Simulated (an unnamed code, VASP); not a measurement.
# Cross-check of ZrSe2 between VASP and the unnamed code

Wanted: the spread between two codes on one cell, functional and k mesh. The two relaxations start from unlike cells of this crystal (the structure described is the unnamed code's start), so only their ends are compared.

Calculated with the unnamed code; plane waves, with VASP 6.6.1 beside it; BLYP with D3(BJ).

### Step 1. Starting point

Symmetry: P-3m1, No. 164, trigonal system. The conventional cell has a = 3.811 Å, b = 3.811 Å, c = 6.400 Å, α = 90.00°, β = 90.00°, γ = 120.00°. Nearest to Zr lie 6 Se at 2.70 Å. Se has 3 Zr at 2.70 Å nearest. Farther neighbours and most contacts between anions are not listed.

Coordinates:

```cif
data_structure
_symmetry_space_group_name_H-M 'P 1'
_symmetry_Int_Tables_number 1
_cell_length_a 3.8112
_cell_length_b 3.8112
_cell_length_c 6.3999
_cell_angle_alpha 90.000
_cell_angle_beta 90.000
_cell_angle_gamma 120.000
_cell_volume 80.50
loop_
_atom_site_label
_atom_site_type_symbol
_atom_site_fract_x
_atom_site_fract_y
_atom_site_fract_z
_atom_site_occupancy
Zr1 Zr 0.00000 0.00000 0.00000 1
Se2 Se 0.66667 0.33333 0.75588 1
Se3 Se 0.33333 0.66667 0.24412 1
```

### Step 2. The unnamed code: relaxation of cell and atoms, BLYP with D3(BJ)

The unnamed code runs on its default PAW (the set named soft_2) files.

The relaxed volume is the usual yardstick between codes: in a stiff, nearly cubic crystal its relative difference is about their pressure difference at one cell divided by the bulk modulus.

input.yaml

```yaml
crystal:
  lattice:
    - [3.8111525102, 0.0, 0.0]
    - [-1.9055762551, 3.3005548915, 0.0]
    - [0.0, 0.0, 6.39990689]
  atoms:
    - { symbol: Zr, position: [0.0, 0.0, 0.0] }
    - { symbol: Se, position: [0.66666667, 0.33333333, 0.75588241] }
    - { symbol: Se, position: [0.33333333, 0.66666667, 0.24411759] }
kpoints:
  mp_grid: { grid: [9, 9, 6] }
hamiltonian:
  xc: blyp
  dispersion: d3bj
scf:
  occupations: { method: gaussian, width: 0.02 }
output:
  forces: true
  stress: true
  eigenvalues: true
relax:
  adjacent_minimum: "off"
  f_tol: 0.005
  max_steps: 60
  cell: { stress_tol: 0.03 }
```

Started as:

```
> dft run input.yaml --threads 4 --pin off --max-ram 8192MiB --backend cpu --events-out ev --progress --plain --runs-dir out
```

Numbers of over 12 decimals in the logs are rounded to 6 here.

The program printed:

```text
Engine: dft, aarch64-unknown-linux-gnu
Pseudopotentials: kind: paw
Pseudopotential: Zr, paw, valence charge 12, recommended cutoff 420 eV (normal), Zr.paw
Pseudopotential: Se, paw, valence charge 16, recommended cutoff 420 eV (normal), Se.paw
Functional definition: BLYP
  parameter beta = 0.0042
  parameter a = 0.04918
  parameter b = 0.132
  parameter c = 0.2533
  parameter d = 0.349
  exchange = b88_x(beta = beta)
  correlation = lyp_c(a = a, b = b, c = c, d = d)
Crystal: 3 atoms, lattice volume = 80.504 Å³
Basis set: ecut = 420 eV, 1581 PW (Γ), exchange–correlation on 54×54×90 points (8 copies of the dense FFT grid, shifted against one another)
Bands: 27, of which v1, the nominal top of the filled ones, is band 22 counted from 1 (21 counted from 0)
Symmetry: 12 space group operations
Space group: P-3m1 (ITA 164), of the structure as read, at distance tolerance 4.3e-5 Å
k-points: 62 of 486
Non-local potential: Zr, projectors of the file, l = 0: 3, l = 1: 2, l = 2: 2, l = 3: 2
Non-local potential: Se, projectors of the file, l = 0: 2, l = 1: 2, l = 2: 3, l = 3: 1
PAW form: soft (Blöchl's): semilocal exchange-correlation on the pseudo side does not see the compensation charge
PAW frozen core: Zr, regenerated for the run's functional, and the local potential with it (the file was generated under x = pbe(κ = 0.804, μ = 0.219515), c = pbe(β = 0.066725))
PAW frozen core: Se, regenerated for the run's functional, and the local potential with it (the file was generated under x = pbe(κ = 0.804, μ = 0.219515), c = pbe(β = 0.066725))
PAW one-centre angular grid: Zr, 590 points (default); XC on 64 Gauss nodes
PAW one-centre angular grid: Se, 590 points (default); XC on 64 Gauss nodes
Initial density: superposition of atomic densities (neutral atoms: chi_scale 0, normalization atom), corrected by the library's trained network
Initial wavefunctions: pseudopotential atomic-orbital guess
Functional: x = b88, c = lyp
SCF iter   1: F=—  HF=-15163.625914 eV  |F-HF|=—  |Δ(HF+E_count)|=         —  Δρ=8.10e-3  dr2=9.54e-2  ethr=1.77e-3  ⟨swp⟩=6.4  Hψ=6623  notcnv=0
preconditioner: auto → Resta (q_TF=auto, 2.467 Å⁻¹)  ε∞=5.5  [insulator: Δε(μ)=0.650 eV  Ē_g=7.833 eV  σ=0.020 eV  W_gap=1.00  n_scr=22 (ndim 8)  ℏωp=16.6 eV  f_vac=0.100  D(μ)=0.00/eV (n_scr^D=0)  ε∞_Penn≈5.5]
SCF iter   2: F=—  HF=-15163.606542 eV  |F-HF|=—  |Δ(HF+E_count)|=   1.94e-2  Δρ=2.97e-3  dr2=8.90e-3  ethr=2.17e-4  ⟨swp⟩=2.0  Hψ=2457  notcnv=0  defer=62
SCF iter   3: F=—  HF=-15163.603665 eV  |F-HF|=—  |Δ(HF+E_count)|=   2.88e-3  Δρ=1.43e-3  dr2=2.65e-3  ethr=2.02e-5  ⟨swp⟩=3.0  Hψ=3228  notcnv=0  defer=62
SCF iter   4: F=—  HF=-15163.603024 eV  |F-HF|=—  |Δ(HF+E_count)|=   6.41e-4  Δρ=3.69e-4  dr2=1.14e-4  ethr=6.02e-6  ⟨swp⟩=2.0  Hψ=2378  notcnv=0  defer=62
SCF iter   5: F=—  HF=-15163.603055 eV  |F-HF|=—  |Δ(HF+E_count)|=   3.03e-5  Δρ=1.13e-4  dr2=1.09e-5  ethr=2.60e-7  ⟨swp⟩=3.0  Hψ=2955  notcnv=0  defer=62
SCF iter   6: F=—  HF=-15163.603043 eV  |F-HF|=—  |Δ(HF+E_count)|=   1.18e-5  Δρ=2.88e-5  dr2=6.99e-7  ethr=2.47e-8  ⟨swp⟩=2.0  Hψ=2914  notcnv=0  defer=62
SCF iter   7: F=-15163.603043 eV  HF=-15163.603043 eV  |F-HF|=1.07e-8  |Δ(HF+E_count)|=   6.84e-7  Δρ=4.06e-6  dr2=1.86e-8  ethr=2.27e-10  ⟨swp⟩=8.8  Hψ=7463  notcnv=0
SCF 1 converged in 7 iterations: F = -15163.603043 eV  dr2 = 1.86e-8
  greatest PAW one-centre occupation: 1.000 electrons in one spin orbital (limit 2), on the Se atom at site 2 (counted from 0), in its partial waves of l = 2
relax step   1: F+E_penalty+E_count = -15163.60304340 eV  Δ(F+E_penalty+E_count) = +0.000e0 eV  max|allowed force component| = 3.359e-1 eV/Å  Δτ_max = 0.0000 Å  P = -1.336 GPa  Ω = 80.504 Å³  (7 SCF iters, dr2 threshold 1.00e-7 eV, accepted)
[...]
relax step   5: F+E_penalty+E_count = -15163.71737219 eV  Δ(F+E_penalty+E_count) = -4.175e-4 eV  max|allowed force component| = 1.297e-2 eV/Å  Δτ_max = 0.0118 Å  P = +0.002 GPa  Ω = 72.391 Å³  energy of the carried Pulay correction = +1.369e-3 eV  (7 SCF iters, dr2 threshold 1.03e-7 eV, accepted)
[...]
relax step   6: F+E_penalty+E_count = -15163.71741946 eV  Δ(F+E_penalty+E_count) = -4.726e-5 eV  max|allowed force component| = 1.162e-4 eV/Å  Δτ_max = 0.0025 Å  P = -0.006 GPa  Ω = 72.309 Å³  energy of the carried Pulay correction = +1.384e-3 eV  (6 SCF iters, dr2 threshold 1.05e-8 eV, accepted)
[...]
relax step   7: F+E_penalty+E_count = -15163.71635894 eV  Δ(F+E_penalty+E_count) = +1.061e-3 eV  max|allowed force component| = 4.727e-4 eV/Å  Δτ_max = 0.0000 Å  P = -0.015 GPa  Ω = 72.309 Å³  stress off target by 2.11e-2 GPa  SCF on the basis re-selected at this cell (its energy is not comparable with the rows above)  (6 SCF iters)
basis re-selected at this cell: Δ(F+E_penalty+E_count) = +1.061e-3 eV, ΔP = -0.009 GPa vs the last step (what re-selecting the basis moved, of the pressure what is left beyond the Pulay correction that the steps carried, after the strain that the cell walked since its last selection, with what the two solves' SCF thresholds leave and, on support functions, any second-order correction that the steps lacked; it is no measure of the basis error at this ecutwfc). The dense FFT grid was sized anew with the basis: this SCF ran on 27×27×40 points, the steps before it on 27×27×45, so part of this shift can come from that change (see relax.cell in the input reference). [rest of the remark cut]
SCF converged after 6 iterations
Free energy (F): -15163.716359 eV
Harris-Foulkes:  -15163.716359 eV  (|F-HF|=3.64e-12)
Internal energy: -15163.716273 eV  (E = F + TS)
E sigma→0 (E₀):  -15163.716316 eV
Entropy (-TS):   -0.000086 eV (-0.029 meV/atom)
Fermi energy:    10.451471 eV
--- Per-component energies (eV) ---
  E_band       = -836.387765
  E_kinetic    = 574.468697
  E_local      = -5527.712662  (includes V_loc(G=0)·N_el)
  E_nonlocal   = -1120.014603
  E_hartree    = 2629.170222
  E_xc         = -367.449991
  E_vxc        = -382.291729  (∫ρ·V_xc dr)
  E_paw        = -6816.164888  (= ΣΔE_a)
  E_vpaw       = 360.823297  (= ΣTr[D̂ρ^β])
  E_aug_tail   = -0.001204  (compensation charges beyond the density's cutoff)
  E_ewald      = -4533.769770
  E_disp       = -2.845682  (pairwise vdW)
  E_core_change = 0.603608  (= ΣΔE_core)
  E_smearing   = -0.000086  (= −TS)
  E_closure    = 0.000000  (closes the sum)
  Σ components = -15163.716359   (vs F -15163.716359, Δ=0.00e0)
--- Forces (eV/Å), atoms counted from 1 ---
  atom   1  Zr     0.00000000     0.00000000     0.00000000
  atom   2  Se     0.00000000     0.00000000    -0.00047274
  atom   3  Se    -0.00000000    -0.00000000     0.00047274
  max |Σ_I F_I| component: 2.89e-30 eV/Å
--- Stress (GPa, compression-positive) ---
       -0.011944      -0.000000       0.000000
       -0.000000      -0.011944      -0.000000
       -0.000000      -0.000000      -0.021102
  P = ⅓ Tr σ = -0.0150 GPa (-0.150 kbar)
--- Band table (eV; the first three rows and the last of 62) ---
  k-point 0: bands = [... 18 lower, 7.5048, 10.1532, 10.1532, 10.4560, 11.2258, 11.2258, 11.5860, 14.1265, ... 1 higher]
  k-point 1: bands = [... 18 lower, 7.5290, 9.7671, 10.0655, 10.0655, 11.2143, 11.2143, 11.8263, 14.2850, ... 1 higher]
  k-point 2: bands = [... 18 lower, 7.5806, 8.5955, 9.8981, 9.8981, 11.1899, 11.1899, 11.9906, 14.6150, ... 1 higher]
  k-point 61: bands = [... 18 lower, 6.9417, 7.4920, 8.1626, 8.1626, 12.0228, 12.2242, 12.2242, 15.1971, ... 1 higher]
--- Relaxed structure (6 steps of the walk, 6 accepted, 1 SCFs on fresh bases) ---
  F+E_penalty+E_count = -15163.71635894 eV   max|allowed force component| = 4.727e-4 eV/Å   (the final SCF, on the basis selected at the relaxed cell)
  cell:  # Å, volume = 72.3091 Å³
    - [3.760592, 0.0, 0.0]
    - [-1.880296, 3.256768, 0]
    - [0.0, 0, 5.904047]
  atoms:
    - { symbol: Zr, position: [0, 0, 0.0] }
    - { symbol: Se, position: [0.666667, 0.333333, 0.730635] }
    - { symbol: Se, position: [0.333333, 0.666667, 0.269365] }
```

Elapsed: 29 s, on 4 threads of Arm Neoverse N1, shared host; peak memory 0.47 GiB.

In the SCF lines HF is the Harris–Foulkes energy and dr2 the Hartree energy of the density residual, in eV; the loop may stop once dr2 is under the threshold and the program's other checks hold. Hψ counts applications of the Hamiltonian.

### Step 3. VASP: relaxation of cell and atoms, BLYP with D3(BJ)

Its own start cell and the same functional (in two slightly different forms), mesh and smearing now go to VASP, with its own data sets.

Lines of VASP's logs that name or quote its potential files are left out.

INCAR

```
SYSTEM = ZrSe2
PREC = Accurate
ENCUT = 500
EDIFF = 1E-07
NELM = 120
ISMEAR = 0
SIGMA = 0.02
LREAL = .FALSE.
ALGO = Normal
GGA = B5
ALDAX = 1
AGGAX = 1
AGGAC = 1
ALDAC = 0
IVDW = 12
VDW_S6 = 1
VDW_S8 = 2.6996
VDW_A1 = 0.4298
VDW_A2 = 4.2359
NBANDS = 18
LASPH = .TRUE.
LORBIT = 11
LWAVE = .FALSE.
LCHARG = .FALSE.
ISIF = 3
IBRION = 2
NSW = 80
EDIFFG = -0.005
GGA_COMPAT = .FALSE.
NELMIN = 4
KPAR = 2
```

POSCAR

```
ZrSe2
1.0
    3.7644716106     -0.0000000084      0.0000000000
   -1.8822353187      3.2601277482      0.0000000000
    0.0000000000      0.0000000000      5.9107911034
Zr Se
1 2
Direct
    0.0000000000      0.0000000000      0.0000000000
    0.6666666667      0.3333333333      0.7304986228
    0.3333333333      0.6666666667      0.2695013772
```

KPOINTS

```
Automatic mesh
0
Gamma
9 9 6
0 0 0
```

Potentials, in the order of the species: Zr_sv and Se (PBE family, release 64).

Started as:

```
> mpirun -np 2 vasp_std
```

The program printed:

```text
[banner, memory and clock lines left out]
running    2 mpi-ranks, on    1 nodes
 distrk:  each k-point on    1 cores,    2 groups
 distr:  one band on    1 cores,    1 groups

 POSCAR found type information on POSCAR ZrSe
 POSCAR found :  2 types and       3 ions
|                                                                             |
|               ----> ADVICE to this user running VASP <----                  |
|                                                                             |
|     You enforced a specific xc type in the INCAR file but a different       |
|     [... a line on the potential file left out ...]
|     I HOPE YOU KNOW WHAT YOU ARE DOING!                                     |
|                                                                             |

 LDA part: xc-table for (Slater(with rela. corr.)+VWN5), standard interpolation
 POSCAR, INCAR and KPOINTS ok, starting setup
 FFT: planning ... GRIDC
 FFT: planning ... GRID_SOFT
 FFT: planning ... GRID
 WAVECAR not read
 entering main loop
       N       E                     dE             d eps       ncg     rms          rms(c)
DAV:   1     0.164209669413E+03    0.16421E+03   -0.11458E+04  2232   0.118E+03
DAV:   2    -0.985864945402E+01   -0.17407E+03   -0.17081E+03  2876   0.278E+02
DAV:   3    -0.189668555248E+02   -0.91082E+01   -0.90674E+01  3632   0.577E+01
DAV:   4    -0.191815414608E+02   -0.21469E+00   -0.21438E+00  3084   0.749E+00
DAV:   5    -0.191858547507E+02   -0.43133E-02   -0.43113E-02  3328   0.879E-01    0.129E+01
DAV:   6    -0.174438341606E+02    0.17420E+01   -0.71533E+00  2522   0.137E+01    0.510E+00
DAV:   7    -0.173945529131E+02    0.49281E-01   -0.53338E-01  2648   0.409E+00    0.283E+00
DAV:   8    -0.173966795201E+02   -0.21266E-02   -0.11549E-01  2868   0.198E+00    0.530E-01
DAV:   9    -0.173977728375E+02   -0.10933E-02   -0.16168E-02  2574   0.862E-01    0.263E-01
DAV:  10    -0.173980387024E+02   -0.26586E-03   -0.18744E-03  3086   0.292E-01    0.982E-02
DAV:  11    -0.173979996024E+02    0.39100E-04   -0.22649E-04  2538   0.838E-02    0.281E-02
DAV:  12    -0.173980065834E+02   -0.69810E-05   -0.24457E-05  2754   0.374E-02    0.485E-03
DAV:  13    -0.173980066114E+02   -0.27923E-07   -0.35654E-06  2936   0.939E-03    0.489E-03
DAV:  14    -0.173980065452E+02    0.66159E-07   -0.42219E-07  2728   0.424E-03
   1 F= -.20233846E+02 E0= -.20233800E+02  d E =-.202338E+02
 curvature:   0.00 expect dE= 0.000E+00 dE for cont linesearch  0.000E+00
 trial: gam= 0.00000 g(F)=  0.162E-09 g(S)=  0.475E-05 ort = 0.000E+00 (trialstep = 0.100E+01)
 search vector abs. value=  0.475E-05
 bond charge predicted
       N       E                     dE             d eps       ncg     rms          rms(c)
DAV:   1    -0.173967826461E+02    0.12240E-02   -0.79944E-04  2380   0.233E-01    0.426E-02
DAV:   2    -0.173967619216E+02    0.20724E-04   -0.79804E-05  2476   0.730E-02    0.147E-02
DAV:   3    -0.173967570401E+02    0.48815E-05   -0.14657E-05  3000   0.210E-02    0.459E-03
DAV:   4    -0.173967569399E+02    0.10022E-06   -0.32587E-06  3518   0.112E-02    0.465E-03
DAV:   5    -0.173967572841E+02   -0.34419E-06   -0.21758E-07  2522   0.300E-03    0.196E-03
DAV:   6    -0.173967575217E+02   -0.23766E-06   -0.45097E-07  3000   0.312E-03    0.516E-04
DAV:   7    -0.173967574902E+02    0.31493E-07   -0.10705E-08  1344   0.655E-04
   2 F= -.20233847E+02 E0= -.20233801E+02  d E =-.110966E-05
 trial-energy change:   -0.000001  1 .order   -0.000001   -0.000005    0.000002
 step:   0.6725(harm=  0.6725)  dis= 0.00000  next Energy=   -20.233847 (dE=-0.160E-05)
 reached required accuracy - stopping structural energy minimisation
```

OUTCAR, selected parts (step 3):

```text
ion  position               nearest neighbor table
   1  0.000  0.000  0.000-   3 2.69   2 2.69   3 2.69   2 2.69   2 2.69   3 2.69
   2  0.667  0.333  0.730-   1 2.69   1 2.69   1 2.69
   3  0.333  0.667  0.270-   1 2.69   1 2.69   1 2.69

  LATTYP: Found a hexagonal cell.
 ALAT       =     3.7644716106
 C/A-ratio  =     1.5701515949

 Subroutine GETGRP returns: Found 12 space group operations
 (whereof 12 operations were pure point group operations)

The static configuration has the point symmetry D_3d.

 Found     62 irreducible k-points:

   k-points           NKPTS =     62   k-points in BZ     NKDIM =     62   number of bands    NBANDS=     18

   dimension x,y,z NGX =    28 NGY =   28 NGZ =   48
   dimension x,y,z NGXF=    56 NGYF=   56 NGZF=   96

   ENCUT  =  500.0 eV  36.75 Ry    6.06 a.u.   6.86  6.86 10.78*2*pi/ulx,y,z

   NELECT =      24.0000    total number of electrons

 k-points in reciprocal lattice and weights: Automatic mesh
   0.00000000  0.00000000  0.00000000       0.002
   0.11111111  0.00000000  0.00000000       0.012
   0.22222222 -0.00000000  0.00000000       0.012
   0.33333333  0.00000000  0.00000000       0.012
   0.44444444 -0.00000000  0.00000000       0.012
   0.11111111  0.11111111  0.00000000       0.012
   0.22222222  0.11111111  0.00000000       0.025
   0.33333333  0.11111111  0.00000000       0.025
   0.44444444  0.11111111  0.00000000       0.012
[...]
0.33333333  0.22222222  0.50000000       0.025
   0.33333333  0.33333333  0.50000000       0.004

 Edisp (eV)   -2.83584

 average (electrostatic) potential at core
       1 -79.3672       2 -52.4351       3 -52.4351

 E-fermi :   5.6654

 k-point     1 :       0.0000    0.0000    0.0000
  band No.  band energies     occupation
    ...
      7       0.4635      2.00000
      8       2.7244      2.00000
      9       2.7244      2.00000
     10       5.3727      2.00000
     11       5.3727      2.00000
     12       5.6780      0.37482
     13       6.4331      0.00000
     14       6.4331      0.00000
     15       6.7943      0.00000
     16       9.3294      0.00000
    ...

 k-point     2 :       0.1111    0.0000    0.0000
  band No.  band energies     occupation
    ...
      8       2.5922      2.00000
      9       2.7846      2.00000
     10       4.4188      2.00000
     11       4.9447      2.00000
     12       5.4867      2.00000
     13       6.4724      0.00000
     14       6.8420      0.00000
     15       7.0163      0.00000
     16       9.2231      0.00000
     17       9.3595      0.00000
    ...

 k-point     3 :       0.2222   -0.0000    0.0000
  band No.  band energies     occupation
    ...
      8       2.3507      2.00000
      9       2.9124      2.00000
     10       2.9688      2.00000
     11       4.3699      2.00000
     12       4.8199      2.00000
     13       6.2390      0.00000
     14       7.3253      0.00000
     15       7.4568      0.00000
     16       9.6051      0.00000
     17       9.6114      0.00000
    ...

 Edisp (eV)   -2.83709

  Total       0.00752     0.00752     0.00428     0.00000     0.00000     0.00000
  in kB       0.16605     0.16605     0.09453     0.00000     0.00000     0.00000
  external pressure =        0.14 kB  Pullay stress =        0.00 kB

  energy-cutoff  :      500.00
  volume of cell :       72.51
      direct lattice vectors                 reciprocal lattice vectors
     3.764166171 -0.000000008  0.000000000     0.265663086  0.153380629  0.000000000
    -1.882082599  3.259863230 -0.000000000     0.000000001  0.306761337  0.000000000
     0.000000000 -0.000000000  5.909304123    -0.000000000  0.000000000  0.169224663

 POSITION                                       TOTAL-FORCE (eV/Angst)
 -----------------------------------------------------------------------------------
     -1.88208      3.25986     -0.00000         0.000000      0.000000      0.000000
      1.88208      1.08662      4.31674        -0.000000      0.000000     -0.004831
      0.00000      2.17324      1.59256         0.000000     -0.000000      0.004831
 -----------------------------------------------------------------------------------
    total drift:                                0.000000      0.000000      0.000000

  FREE ENERGIE OF THE ION-ELECTRON SYSTEM (eV)
  ---------------------------------------------------
  free  energy   TOTEN  =       -20.2338468278 eV

  energy  without entropy=      -20.2337541962  energy(sigma->0) =      -20.23380051

 reached required accuracy - stopping structural energy minimisation

 total charge
# of ion       s       p       d       tot
------------------------------------------
    1        2.168   6.004   1.494   9.666
    2        1.475   2.423   0.030   3.928
    3        1.475   2.423   0.030   3.928
--------------------------------------------------
tot          5.118  10.849   1.554  17.522

[... 3 further parts left out ...]
```

CONTCAR:

```
ZrSe2
   1.00000000000000
     3.7641661708499856   -0.0000000084442262    0.0000000000000000
    -1.8820825989033656    3.2598632297129329   -0.0000000000000000
     0.0000000000000000   -0.0000000000000000    5.9093041226273808
  Zr              Se
     1     2
Direct
     0.0000000000000000    1.0000000000000000    0.0000000000000000
     0.6666666667000030    0.3333333332999970    0.7304989575365415
     0.3333333332999970    0.6666666667000030    0.2695010424634585
```

The run keeps the 12 symmetry operations of its start, so it cannot find a distortion of lower symmetry.

### Step 4. Side by side

Known differences besides the potentials themselves: the data sets hold 44 valence electrons in the unnamed code (on its default PAW (the set named soft_2) files) and 24 in VASP; the cutoff is 420 eV in the unnamed code and 500 eV in VASP; the unnamed code makes its cores anew for this functional, VASP keeps those of its PBE data sets; VASP's log shows a relativistic correction to its local exchange, the unnamed code's none; the unnamed code adds a Pulay correction to the stress that steers its cell, VASP none. Total energies have different zeros and are not compared.

Compared:

```tsv
quantity	unnamed code	VASP	difference
volume (Å³)	72.31	72.51	-0.28 %
edge a after relaxation, in the typed setting (Å)	3.761	3.764	-0.10 %
edge c after relaxation, in the typed setting (Å)	5.904	5.909	-0.09 %
```

### Step 5. Summary of results

```yaml
difference_in_volume_relaxation_of_cell_and_atoms_blyp_with_d3_bj: -0.28 %
```

In words: The difference in volume is -0.28 % (relaxation of cell and atoms, BLYP with D3(BJ)), within the 1.2 % picked in this series as the mark of a large difference, as far as the stopping tolerances let one tell. The data sets hold unlike numbers of valence electrons (44 in the unnamed code and 24 in VASP), so part of the differences may come from the potentials. 1 further pair of this series is not shown here. Such differences can come from data sets, numerical settings and the points named under the comparisons, not from the functional's error against experiment.

[Lines on the potential files, build, host, timing and source positions are cut from VASP's logs without a mark.]

[Logs are printed without paths, hosts, clocks, repeated set-up lines and the standing remarks that a program may print on its own settings, such as how far it seeks lower states.]

[Hosts, paths, dates, database ids (printed as entryN), source tags and the programs' standing remarks are cut or masked in the printed files.]

[VASP runs that did not converge can be left out without a line of their own.]
